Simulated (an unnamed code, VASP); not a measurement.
# Al31O48 (V_Al): VASP beside the unnamed code, part 2 of 3

Aim: how closely do two programs agree when they are given the same cell, functional and k mesh? Of the first pair: The structure shown is the start of the unnamed-code relaxation below; VASP solves that cell, so the two are compared at the walk's first step.

VASP 6.6.1 and the unnamed code.

So far: Starting point; the unnamed code: relaxation, PBEsol.

### 3. VASP: single point, PBEsol, start cell, pair 1

Level of this step: PBEsol, spin-polarised from a ferrimagnetic start; plane waves and PAW (Al, O) (VASP).

The same cell, functional and mesh now go to VASP, with its own data sets.

Lines of VASP's logs that name or quote its potential files are left out.

Contents of INCAR:

```
SYSTEM = Al31O48
PREC = Accurate
ENCUT = 520
EDIFF = 1E-06
NELM = 200
ISMEAR = 0
SIGMA = 0.01
LREAL = Auto
ALGO = Normal
GGA = PS
NBANDS = 248
ISPIN = 2
MAGMOM = -0 -0 -0 -0 -0 0 -0 0 -0 0 0 -0 0 -0 -0 -0 -0 -0 -0 -0 -0 -0 -0 0 -0 0 0 0 0 0 -0 -0 0.02 0 0 -0 0.01 0.01 0.01 0.02 0.21 0.01 0.36 -0.14 -0.35 0 -0.02 -0 -0.01 0.01 0 0 -0.01 0 0.03 0.01 0.02 0.15 -0 0.32 0 -0 0 0.02 0.02 0.04 0 0.01 -0.03 -0.01 0 -0 -0 0.02 0.12 -0.01 0.01 -0.09 0.08
LORBIT = 11
LWAVE = .FALSE.
LCHARG = .FALSE.
ISIF = 2
ISYM = 0
NUPDOWN = 1
LASPH = .TRUE.
GGA_COMPAT = .FALSE.
NCORE = 2
```

Contents of POSCAR:

```
Al31O48
1.0
    4.7738674274      2.7561936443      8.6765380597
   -4.7738674274      2.7561936443      8.6765380597
    0.0000000000     -5.5123872885      8.6765380597
Al O
31 48
Direct
    0.3273662184      0.3260827727      0.3177810020
    0.0796336082      0.0723621453      0.0737883077
    0.1755664325      0.1757434378      0.1716417919
    0.3290913748      0.3186516211      0.8244335694
    0.4294344393      0.4281930978      0.9198618133
    0.0720633556      0.0698710032      0.5748943991
    0.1785711189      0.1697068174      0.6784281000
    0.3255213798      0.8274569774      0.3177588091
    0.4218636326      0.9231065004      0.4299097665
    0.0771491300      0.5778153166      0.0691219294
    0.1795423479      0.6786226086      0.1700482477
    0.3270321669      0.8190483437      0.8221172755
    0.4206372181      0.9305336568      0.9250876817
    0.0751195681      0.5718279573      0.5699439269
    0.1786161098      0.6802416862      0.6708034478
    0.8240465552      0.3297913134      0.3199611180
    0.9299400935      0.4252953716      0.4204482113
    0.5690378378      0.0722064875      0.0767847961
    0.6795564920      0.1775396186      0.1698430832
    0.8190247398      0.3224313517      0.8262614338
    0.9238240906      0.4224880069      0.9265007299
    0.5776959516      0.0724171527      0.5687852544
    0.6704703250      0.1773542015      0.6762018661
    0.8240145630      0.8207913902      0.3298483251
    0.9220887732      0.9296151657      0.4228798714
    0.5692860123      0.5791559974      0.0752526167
    0.6786993804      0.6723961053      0.1804256012
    0.8199543007      0.8278024449      0.8272729093
    0.9314083766      0.9266449431      0.9211213735
    0.5794428277      0.5743237077      0.5721379552
    0.6796220891      0.6726386526      0.6795591938
    0.2267464946      0.0222602966      0.3759100780
    0.4680385105      0.1293468680      0.2806614816
    0.0296425774      0.3739564958      0.2170190768
    0.3811185768      0.2213403652      0.0252631935
    0.1208152273      0.2836253622      0.4699647261
    0.2819632987      0.4750170468      0.1220020260
    0.2273147870      0.0231254133      0.8734117246
    0.4672295588      0.1305742108      0.7776440090
    0.0252410670      0.3707133754      0.7268607788
    0.3754844826      0.2160060279      0.5313462630
    0.1270852103      0.2715900610      0.9744123494
    0.2833412776      0.4712907784      0.6200201288
    0.2271787753      0.5286419018      0.3736579160
    0.4669769637      0.6263789604      0.2771669640
    0.0300845306      0.8756750421      0.2248763943
    0.3690198204      0.7224755931      0.0303657404
    0.1218994541      0.7787966234      0.4691019823
    0.2758305985      0.9673508491      0.1297419370
    0.2264436450      0.5284721411      0.8752630828
    0.4710580008      0.6272948488      0.7726681600
    0.0313204246      0.8693474668      0.7214424368
    0.3803261803      0.7182098824      0.5249825461
    0.1214324522      0.7815787692      0.9684990386
    0.2784020610      0.9709212920      0.6206013667
    0.7170594099      0.0261730268      0.3783343602
    0.9752850117      0.1280729637      0.2720241087
    0.5272031269      0.3764174147      0.2264151861
    0.8754458855      0.2167070228      0.0330141724
    0.6296259773      0.2722367063      0.4722672883
    0.7793541028      0.4765658453      0.1239723450
    0.7256734424      0.0231246073      0.8784662927
    0.9708899852      0.1297000985      0.7726894303
    0.5288979543      0.3774084102      0.7243875716
    0.8772408161      0.2265082503      0.5226982450
    0.6270484465      0.2826367039      0.9671801256
    0.7821233592      0.4746349293      0.6225827445
    0.7269001044      0.5273505747      0.3695795748
    0.9782589114      0.6227913527      0.2745952857
    0.5249213743      0.8736681767      0.2207476666
    0.8764236654      0.7159933620      0.0293327884
    0.6259387119      0.7735703776      0.4775098192
    0.7800564364      0.9666925367      0.1242714602
    0.7278469682      0.5282781669      0.8716131256
    0.9709825053      0.6224175262      0.7841361307
    0.5340349986      0.8713759542      0.7212970583
    0.8800279790      0.7221654050      0.5225041477
    0.6266307184      0.7755351466      0.9680442186
    0.7730493456      0.9717165718      0.6254052105
```

Contents of KPOINTS:

```
Points of the shifted mesh
1
Reciprocal
 0.2500000000  0.2500000000  0.2500000000 1
```

The projector-augmented-wave data sets are Al and O (PBE family, release 64).

Command:

```
mpirun -np 8 vasp_std
```

Numbers of over 12 decimals in the logs are rounded to 6 here.

The program printed:

```text
[banner, memory and clock lines left out]
running    8 mpi-ranks, on    1 nodes
[...]
|                                                                             |
|               ----> ADVICE to this user running VASP <----                  |
|                                                                             |
|     You enforced a specific xc type in the INCAR file but a different       |
|     [... a line on the potential file left out ...]
|     I HOPE YOU KNOW WHAT YOU ARE DOING!                                     |
|                                                                             |

 LDA part: xc-table for (Slater+PW92), standard interpolation
 POSCAR, INCAR and KPOINTS ok, starting setup
[...]
entering main loop
       N       E                     dE             d eps       ncg     rms          rms(c)
DAV:   1     0.200724736076E+04    0.20072E+04   -0.20117E+05  1000   0.146E+03
DAV:   2    -0.520743305770E+03   -0.25280E+04   -0.24722E+04  1168   0.320E+02
DAV:   3    -0.662622732701E+03   -0.14188E+03   -0.14091E+03  1200   0.790E+01
DAV:   4    -0.664356727443E+03   -0.17340E+01   -0.17291E+01  1168   0.944E+00
[...]
DAV:  60    -0.609640116320E+03   -0.25135E-05   -0.12586E-05  1160   0.883E-03    0.310E-02
DAV:  61    -0.609640119533E+03   -0.32129E-05   -0.13396E-05   984   0.890E-03    0.297E-02
DAV:  62    -0.609640119521E+03    0.11696E-07   -0.45114E-06   848   0.441E-03
   1 F= -.60964012E+03 E0= -.60963775E+03  d E =-.474895E-02  mag=     1.0000
```

Parts of OUTCAR (step 3):

```text
  FREE ENERGIE OF THE ION-ELECTRON SYSTEM (eV)
  ---------------------------------------------------
  free  energy   TOTEN  =      -609.6401195210 eV

  energy  without entropy=     -609.6353705677  energy(sigma->0) =     -609.63774504

 magnetization (x)
# of ion       s       p       d       tot
------------------------------------------
    1       -0.001  -0.002   0.000  -0.003
    2       -0.000  -0.000   0.000  -0.000
    3        0.000  -0.000   0.000  -0.000
    4       -0.000  -0.001   0.000  -0.001
    5       -0.000  -0.000   0.000  -0.000
    6       -0.000   0.000   0.000   0.000
    7       -0.001  -0.002   0.000  -0.003
    8        0.001   0.000   0.000   0.001
    9       -0.000  -0.000   0.000  -0.000
   10       -0.000   0.000   0.000   0.000
   11       -0.001  -0.000   0.000  -0.001
   12       -0.000  -0.000   0.000  -0.000
   13       -0.000   0.000   0.000   0.000
[...]
--------------------------------------------------
tot          0.010   0.822   0.000   0.833
```

The run ends at a pressure of 0.52 GPa, with forces up to 2.6 eV/Å.

### 4. Comparison

Known differences besides the potentials themselves: VASP starts from the moments at which the unnamed code ended; fixed occupations in the unnamed code, narrow Gaussian smearing in VASP; the cutoff is 420 eV in the unnamed code and 520 eV in VASP (PREC = Accurate, projectors in real space); the unnamed code makes its cores anew for this functional, VASP keeps those of its PBE data sets. Total energies have different zeros and are not compared.

Forces on 7 of the 79 atoms, those with the largest forces and the largest differences (eV/Å; atoms numbered as in POSCAR):

| atom | unnamed code x, y, z | VASP x, y, z |
| --- | --- | --- |
| Al1 | -0.531, -0.851, 2.399 | -0.494, -0.867, 2.380 |
| Al8 | 0.902, -1.771, -0.674 | 0.729, -1.938, -0.460 |
| Al22 | -1.872, 0.022, 0.366 | -1.949, 0.010, 0.412 |
| O43 | -0.951, -2.087, 0.517 | -0.937, -1.559, 0.490 |
| O44 | -1.088, 0.427, -1.770 | -1.011, 0.145, -2.029 |
| O45 | -0.715, 1.578, 0.592 | -0.477, 1.801, 0.766 |
| O58 | 1.217, 1.537, -1.706 | 0.823, 1.518, -1.517 |

The forces differ by 88 meV/Å r.m.s., which is 12.4 % of the r.m.s. force of 0.704 eV/Å (both taken over all components). VASP's last cycles still show a density residual of 3e-03, so its state may not be settled. Moments aren't recorded for both runs of this pair, so they may hold unlike magnetic states.

### 5. The unnamed code: relaxation, PBEsol

This run makes the geometry at which the two programs are then compared.

The structure compared here is the end of the unnamed-code relaxation.

This is the run of step 2 again, met here at its other cell.

### 6. VASP: single point, PBEsol, relaxed atoms in a fixed cell, pair 2

The same cell, functional and mesh now go to VASP, with its own data sets.

INCAR is that of step 3.

Contents of POSCAR:

```
Al31O48
1.0
    4.7738674200      2.7561936400      8.6765380600
   -4.7738674200      2.7561936400      8.6765380600
    0.0000000000     -5.5123872800      8.6765380600
Al O
31 48
Direct
    0.3305566192      0.3302462791      0.3276061747
    0.0749948188      0.0734676933      0.0730674434
    0.1765201224      0.1760177315      0.1756440271
    0.3254004546      0.3207627583      0.8259649967
    0.4249247584      0.4272383714      0.9268777861
    0.0763495278      0.0740088633      0.5717566614
    0.1729320235      0.1748601956      0.6774181796
    0.3222528734      0.8262719314      0.3233413676
    0.4284785665      0.9272485794      0.4233292051
    0.0754503521      0.5723432849      0.0747087586
    0.1767218344      0.6783132708      0.1709290801
    0.3264966014      0.8232550748      0.8219883146
    0.4271115109      0.9248769235      0.9242905144
    0.0852434644      0.5702552467      0.5648540283
    0.1781089324      0.6769588347      0.6754836824
    0.8258800407      0.3243168560      0.3210908806
    0.9288756184      0.4236854726      0.4262870533
    0.5738576986      0.0751380373      0.0733032629
    0.6798729918      0.1711619590      0.1751454070
    0.8240422914      0.3249986979      0.8225555146
    0.9262902593      0.4254761359      0.9246777469
    0.5681417927      0.0833785077      0.5696512863
    0.6775612216      0.1760199699      0.6761886561
    0.8247877589      0.8225092127      0.3246535870
    0.9263773660      0.9244660242      0.4257415949
    0.5716759951      0.5658818540      0.0827335504
    0.6783033382      0.6762465573      0.1758935408
    0.8263672253      0.8246861519      0.8242339928
    0.9276107365      0.9260685682      0.9257087807
    0.5750491532      0.5732816150      0.5729817996
    0.6779076965      0.6763896589      0.6753721905
    0.2233670127      0.0273951145      0.3735729082
    0.4731008747      0.1251823474      0.2775318261
    0.0284077789      0.3742133685      0.2216939564
    0.3751846190      0.2219648450      0.0273446638
    0.1267549940      0.2773060263      0.4710802973
    0.2783916082      0.4719520509      0.1245187260
    0.2222298298      0.0266001970      0.8747965718
    0.4724986376      0.1241776588      0.7778061538
    0.0286278036      0.3752394226      0.7204695265
    0.3712084977      0.2097668329      0.5319961448
    0.1245926868      0.2774904048      0.9729028241
    0.2592454593      0.4738450262      0.6441536450
    0.2122220342      0.5331174402      0.3682602309
    0.4753896337      0.6448727367      0.2566156678
    0.0280169582      0.8756935743      0.2202055519
    0.3770684576      0.7215361558      0.0257976306
    0.1259974736      0.7778693909      0.4709236764
    0.2786978151      0.9732880364      0.1227681296
    0.2226786223      0.5294155018      0.8758560359
    0.4734830549      0.6244805332      0.7765482404
    0.0290399325      0.8749756037      0.7213787773
    0.3772375142      0.7204331103      0.5248718524
    0.1260496222      0.7784807712      0.9705748286
    0.2780829181      0.9678339717      0.6248998581
    0.7229692024      0.0262729013      0.3751828049
    0.9737936183      0.1236574954      0.2773381800
    0.5347363702      0.3696588615      0.2072403425
    0.8772089284      0.2207622599      0.0257343354
    0.6434339620      0.2589099359      0.4744958717
    0.7791214269      0.4715406027      0.1237796039
    0.7232418828      0.0274019290      0.8746442661
    0.9723815077      0.1246800406      0.7777252451
    0.5270197089      0.3753061123      0.7204803625
    0.8774830855      0.2212486744      0.5288690158
    0.6266789607      0.2765696171      0.9672074586
    0.7785359625      0.4718454260      0.6239794283
    0.7218304372      0.5258779550      0.3749270442
    0.9693106172      0.6254327415      0.2762163519
    0.5306887912      0.8766086423      0.2206899073
    0.8765572514      0.7217623267      0.0268674095
    0.6259657068      0.7770358091      0.4715359646
    0.7796551681      0.9711325105      0.1242339833
    0.7228663875      0.5274340232      0.8745655498
    0.9719733775      0.6246970524      0.7770859761
    0.5291488577      0.8755958597      0.7201882641
    0.8774917897      0.7204563525      0.5267945142
    0.6265594264      0.7782070229      0.9694242685
    0.7798640153      0.9688316419      0.6256032647
```

KPOINTS is that of step 3.

Command:

```
mpirun -np 8 vasp_std
```

The program printed:

```text
[banner, memory and clock lines left out]
running    8 mpi-ranks, on    1 nodes
[...]
[... a notice as in an earlier step ...]

 LDA part: xc-table for (Slater+PW92), standard interpolation
 POSCAR, INCAR and KPOINTS ok, starting setup
[...]
entering main loop
       N       E                     dE             d eps       ncg     rms          rms(c)
DAV:   1     0.201155791004E+04    0.20116E+04   -0.20125E+05  1000   0.146E+03
DAV:   2    -0.524845254636E+03   -0.25364E+04   -0.24823E+04  1168   0.320E+02
DAV:   3    -0.665553126600E+03   -0.14071E+03   -0.13974E+03  1200   0.786E+01
DAV:   4    -0.667271012029E+03   -0.17179E+01   -0.17132E+01  1176   0.942E+00
[...]
DAV:  39    -0.612558021925E+03   -0.36801E-06   -0.28990E-05  1136   0.904E-03    0.203E-02
DAV:  40    -0.612558022976E+03   -0.10513E-05   -0.60316E-06  1056   0.715E-03    0.125E-02
DAV:  41    -0.612558023015E+03   -0.38835E-07   -0.25304E-06   832   0.432E-03
   1 F= -.61255802E+03 E0= -.61255802E+03  d E =-.311832E-05  mag=     1.0000
```

OUTCAR, selected parts (step 6):

```text
  FREE ENERGIE OF THE ION-ELECTRON SYSTEM (eV)
  ---------------------------------------------------
  free  energy   TOTEN  =      -612.5580230152 eV

  energy  without entropy=     -612.5580198969  energy(sigma->0) =     -612.55802146

 magnetization (x)
# of ion       s       p       d       tot
------------------------------------------
    1       -0.001  -0.001   0.000  -0.002
    2       -0.000  -0.000   0.000  -0.000
    3       -0.000   0.000   0.000  -0.000
    4       -0.001  -0.002   0.000  -0.003
    5       -0.000  -0.000   0.000  -0.001
    6       -0.000   0.000   0.000   0.000
    7       -0.001  -0.001   0.000  -0.002
    8        0.001   0.002   0.000   0.003
    9       -0.000  -0.000   0.000  -0.000
   10       -0.000   0.000   0.000   0.000
   11        0.001   0.001   0.000   0.002
   12       -0.000  -0.000   0.000  -0.000
   13        0.000   0.001   0.000   0.001
[...]
--------------------------------------------------
tot          0.006   0.835   0.000   0.842
```

The run ends at a pressure of 1.07 GPa, with forces up to 0.019 eV/Å.

### 7. Comparison

What differs besides the data sets and the points named for the pairs above, as far as they apply: site moments are counted in spheres of each program's own size. Total energies have different zeros and are not compared.

Compared:

```
                             quantity  unnamed  VASP  difference
total moment, fixed by the input (μB)    1.00   1.00        0.00
                   moment on O43 (μB)    0.36   0.36        0.00
                   moment on O45 (μB)   -0.35  -0.34        0.00
                   moment on O60 (μB)    0.33   0.32        0.00
                   moment on O41 (μB)    0.21   0.21        0.00
                   moment on O58 (μB)    0.15   0.15        0.00
                   moment on O44 (μB)   -0.14  -0.14        0.00
                   moment on O75 (μB)    0.12   0.12        0.00
                   moment on O78 (μB)   -0.09  -0.09        0.00
```

The largest component of a force difference here is 17 meV/Å.

### 8. The unnamed code: relaxation, PBEsol

This run makes the geometry at which the two programs are then compared.

The structure compared here is the end of the unnamed-code relaxation.

Contents of input.yaml:

```yaml
crystal:
  lattice:
    - [2.38693371, 1.37809682, 4.33826903]
    - [-2.38693371, 1.37809682, 4.33826903]
    - [0.0, -2.75619364, 4.33826903]
  atoms:
    - { symbol: Al, position: [0.64792089, 0.64792089, 0.64792089] }
    - { symbol: Al, position: [0.85207911, 0.85207911, 0.85207911] }
    - { symbol: Al, position: [0.14792089, 0.14792089, 0.14792089] }
    - { symbol: Al, position: [0.35207911, 0.35207911, 0.35207911] }
    - { symbol: O, position: [0.44414023, 0.05585977, 0.75] }
    - { symbol: O, position: [0.94414023, 0.25, 0.55585977] }
    - { symbol: O, position: [0.05585977, 0.75, 0.44414023] }
    - { symbol: O, position: [0.75, 0.44414023, 0.05585977] }
    - { symbol: O, position: [0.25, 0.55585977, 0.94414023] }
    - { symbol: O, position: [0.55585977, 0.94414023, 0.25] }
  supercell: [2, 2, 2]
  defects: [{ vacancy: 1 }]
total_charge: 1
basis:
  ecutwfc: 420
  xc_grid: 2
hamiltonian:
  xc: pbesol
kpoints:
  mp_grid: { grid: [1, 1, 1], shift: [0.25, 0.25, 0.25] }
magnetization:
  spin_polarized: true
  initial_magnetization: 2
  spin_locking: { lock_magnetization: hard }
scf:
  occupations: { method: fixed }
  max_iter: 60
output:
  forces: true
  charged_corrections: { epsilon: [3.3, 3.3, 3.26], static_epsilon: [9.72, 9.72, 11.81] }
relax:
  f_tol: 0.02
  max_steps: 80
  random_displacement: { amplitude: 0.05, seed: 9093 }
checkpoint:
  write: "../qp1_M2.relax.run"
  compress: false
  write_wavefunctions: true
  write_every: 100000
```

Command:

```
dft run input.yaml --threads 8 --pin off --max-ram 22609MiB --backend cpu --events-out ev --progress --plain --runs-dir out
```

The program printed:

```text
[...]
Crystal: 79 atoms, lattice volume = 684.980 Å³
Basis set: ecut = 420 eV, 13367 PW (Γ), exchange–correlation on 144×144×144 points (8 copies of the dense FFT grid, shifted against one another)
Bands: 270, of which v1, the nominal top of the filled ones, is band 190 counted from 1 (189 counted from 0)
Symmetry: 1 space group operations
k-points: 1
[...]
Starting moments: Σ|m| = 2 μB on 79 of 79 sites
[...]
- { symbol: O, position: [0.470733, 0.125219, 0.778220] }
[...]
- { symbol: Al, position: [0.321707, 0.826334, 0.324818] }
[...]
- { symbol: Al, position: [0.825639, 0.825120, 0.825977] }
    - { symbol: Al, position: [0.926697, 0.926617, 0.927306] }
    - { symbol: Al, position: [0.574131, 0.573885, 0.574522] }
    - { symbol: Al, position: [0.677303, 0.676444, 0.676234] }
[...]
- { symbol: O, position: [0.528124, 0.875766, 0.722508] }
    - { symbol: O, position: [0.877475, 0.720675, 0.528016] }
    - { symbol: O, position: [0.625339, 0.777845, 0.971473] }
    - { symbol: O, position: [0.778154, 0.969826, 0.626838] }
```

It took 2.2 min on 8 threads of Arm Neoverse V2, shared host; peak memory 2.3 GiB.

[end of part 2 of 3]

[Lines on the potential files, build, host, timing and source positions are cut from VASP's logs without a mark.]

[Logs are printed without paths, hosts, clocks, repeated set-up lines and the standing remarks that a program may print on its own settings, such as how far it seeks lower states.]

[Hosts, paths, dates, database ids (printed as entryN), source tags and the programs' standing remarks are cut or masked in the printed files.]

[VASP runs that did not converge can be left out without a line of their own.]
